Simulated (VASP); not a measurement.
# LaRh15O24 (a cell with a defect): electric field gradients with PBE

LaRh15O24 (a cell with a defect):

```xyz
40
Lattice="-5.1432 -2.9694 4.6292 5.1432 -2.9694 4.6292 0.0000 5.9389 4.6292" Properties=species:S:1:pos:R:3 pbc="T T T"
La    0.0000    0.0000   11.7930
Rh    0.0000    2.9694    7.1639
Rh    2.5716   -1.4847    7.1639
Rh   -2.5716   -1.4847    7.1639
Rh    0.0000    0.0000    9.0382
Rh    0.0000    2.9694    4.4090
Rh    2.5716   -1.4847    4.4090
Rh   -2.5716   -1.4847    4.4090
Rh    0.0000    0.0000    2.0945
Rh    0.0000   -2.9694    6.7236
Rh   -2.5716    1.4847    6.7236
Rh    2.5716    1.4847    6.7236
Rh    0.0000    0.0000    4.8493
Rh    0.0000   -2.9694    9.4785
Rh   -2.5716    1.4847    9.4785
Rh    2.5716    1.4847    9.4785
O    -1.0293   -1.4847    5.7865
O     4.1139   -1.4847    5.7865
O     1.5423    2.9694    5.7865
O     1.5423    0.0000   10.4156
O     1.8005   -0.1491    5.7865
O    -3.3428   -0.1491    5.7865
O    -0.7711    1.3357   10.4156
O    -0.7711    4.3051    5.7865
O    -0.7711    1.6338    5.7865
O    -0.7711   -1.3357   10.4156
O    -3.3428   -2.8204    5.7865
O     1.8005   -2.8204    5.7865
O     1.0293    1.4847    8.1010
O    -4.1139    1.4847    8.1010
O    -1.5423   -2.9694    8.1010
O    -1.5423    0.0000    3.4719
O    -1.8005    0.1491    8.1010
O     3.3428    0.1491    8.1010
O     0.7711   -1.3357    3.4719
O     0.7711   -4.3051    8.1010
O     0.7711   -1.6338    8.1010
O     0.7711    1.3357    3.4719
O     3.3428    2.8204    8.1010
O    -1.8005    2.8204    8.1010
```

| Item | Value |
| --- | --- |
| Program | VASP 6.6.1 |
| Task | electric field gradients |
| Functional | PBE |
| Potentials or basis | VASP PAW PBE potentials, release 64 (La, Rh_pv, O) |
| Cutoff | 520 eV |
| k mesh | 3 × 3 × 3 |
| Occupations | fermi-dirac, width 0.01 eV |
| Spin | no spin polarisation |
| Dipole correction | no |
| Further INCAR settings | LREAL = Auto; ALGO = Fast; EDIFF = 1e-08; NBANDS = 216 |

The pressure is 17.1 GPa and the largest force is 5.894 eV/Å. The band gap on the k mesh is 0.61 eV, direct.

Forces in eV/Å, atoms in the order of the input:
```
La   0.000  0.000  4.878
Rh   0.019  0.005  0.169
Rh  -0.005 -0.019  0.169
Rh  -0.014  0.014  0.169
Rh   0.000  0.000 -0.652
Rh   0.096 -0.463 -0.019
Rh  -0.449  0.148 -0.019
Rh   0.353  0.314 -0.019
Rh   0.000  0.000 -0.056
Rh  -0.013  0.274 -0.296
Rh   0.244 -0.126 -0.296
Rh  -0.231 -0.148 -0.296
Rh   0.000  0.000  0.112
Rh  -0.175  0.481 -0.207
Rh   0.504 -0.089 -0.207
Rh  -0.329 -0.392 -0.207
O    0.056 -0.039 -0.014
O    0.084 -0.036 -0.029
O    0.076  0.011  0.007
O    4.509  0.361 -3.778
O    0.006  0.068 -0.014
O   -0.048  0.060  0.007
O   -2.567  3.725 -3.778
O   -0.011  0.091 -0.029
O   -0.062 -0.029 -0.014
O   -1.942 -4.086 -3.778
O   -0.073 -0.055 -0.029
O   -0.028 -0.072  0.007
O   -0.089 -0.017  0.066
O    2.892 -4.366  2.686
O    0.001 -0.098 -0.016
O   -0.065 -0.003  0.004
O    0.059 -0.069  0.066
O    0.084  0.050 -0.016
O    0.035 -0.054  0.004
O    2.335  4.687  2.686
O    0.030  0.085  0.066
O    0.030  0.058  0.004
O   -5.227 -0.322  2.686
O   -0.085  0.048 -0.016
```

Stress tensor (GPa, compression positive):
```
17.04  0.00  0.00
 0.00 17.04  0.00
 0.00  0.00 17.26
```

Levels at points of the mesh, in eV from the valence-band top:
| k point | band 187 | band 188 | band 189 | band 190 | band 191 | band 192 | band 193 | band 194 |
| --- | --- | --- | --- | --- | --- | --- | --- | --- |
| (0.00, 0.00, 0.00) | -0.28 | -0.20 | -0.20 | 0.00 | 0.61 | 0.61 | 0.64 | 0.89 |

Electric field gradients, principal values (V/Å²):
| atom | Vxx | Vyy | Vzz |
| --- | --- | --- | --- |
| 1 La | 12.742 | 12.742 | -25.484 |
| 2 Rh | -0.672 | -1.858 | 2.530 |
| 3 Rh | -0.672 | -1.858 | 2.530 |
| 4 Rh | -0.672 | -1.858 | 2.530 |
| 5 Rh | -4.877 | -4.877 | 9.755 |
| 6 Rh | 1.944 | 4.553 | -6.497 |
| 7 Rh | 1.944 | 4.553 | -6.497 |
| 8 Rh | 1.944 | 4.553 | -6.497 |
| 9 Rh | -0.750 | -0.750 | 1.500 |
| 10 Rh | 5.230 | 8.665 | -13.895 |
| 11 Rh | 5.230 | 8.665 | -13.895 |
| 12 Rh | 5.230 | 8.665 | -13.895 |
| 13 Rh | -0.873 | -0.873 | 1.747 |
| 14 Rh | 5.872 | 17.312 | -23.185 |
| 15 Rh | 5.872 | 17.312 | -23.185 |
| 16 Rh | 5.872 | 17.312 | -23.185 |
| 17 O | 19.650 | 33.285 | -52.935 |
| 18 O | 18.790 | 34.221 | -53.012 |
| 19 O | 20.149 | 33.232 | -53.382 |
| 20 O | 21.678 | 74.687 | -96.365 |
| 21 O | 19.650 | 33.285 | -52.935 |
| 22 O | 20.149 | 33.232 | -53.382 |
| 23 O | 21.678 | 74.687 | -96.365 |
| 24 O | 18.790 | 34.221 | -53.012 |
| 25 O | 19.650 | 33.285 | -52.935 |
| 26 O | 21.678 | 74.687 | -96.365 |
| 27 O | 18.790 | 34.221 | -53.012 |
| 28 O | 20.149 | 33.232 | -53.382 |
| 29 O | 19.838 | 35.006 | -54.844 |
| 30 O | -1.587 | -62.118 | 63.705 |
| 31 O | 18.233 | 33.772 | -52.005 |
| 32 O | 19.633 | 33.351 | -52.984 |
| 33 O | 19.838 | 35.006 | -54.844 |
| 34 O | 18.233 | 33.772 | -52.005 |
| 35 O | 19.633 | 33.351 | -52.984 |
| 36 O | -1.587 | -62.118 | 63.705 |
| 37 O | 19.838 | 35.006 | -54.844 |
| 38 O | 19.633 | 33.351 | -52.984 |
| 39 O | -1.587 | -62.118 | 63.705 |
| 40 O | 18.233 | 33.772 | -52.005 |

Run time: 43 min on 1 thread of Intel(R) Xeon(R) 6975P-C (Granite Rapids) (shared host), peak memory 0.64 GiB.

Caveat: so large a pressure means that the cell lies far from this level's equilibrium, or that cutoff or potentials fall short; spin-orbit coupling is left out, which moves the levels of the heavy elements. Expect the measured gap to be larger: semilocal functionals such as PBE lack the derivative discontinuity.
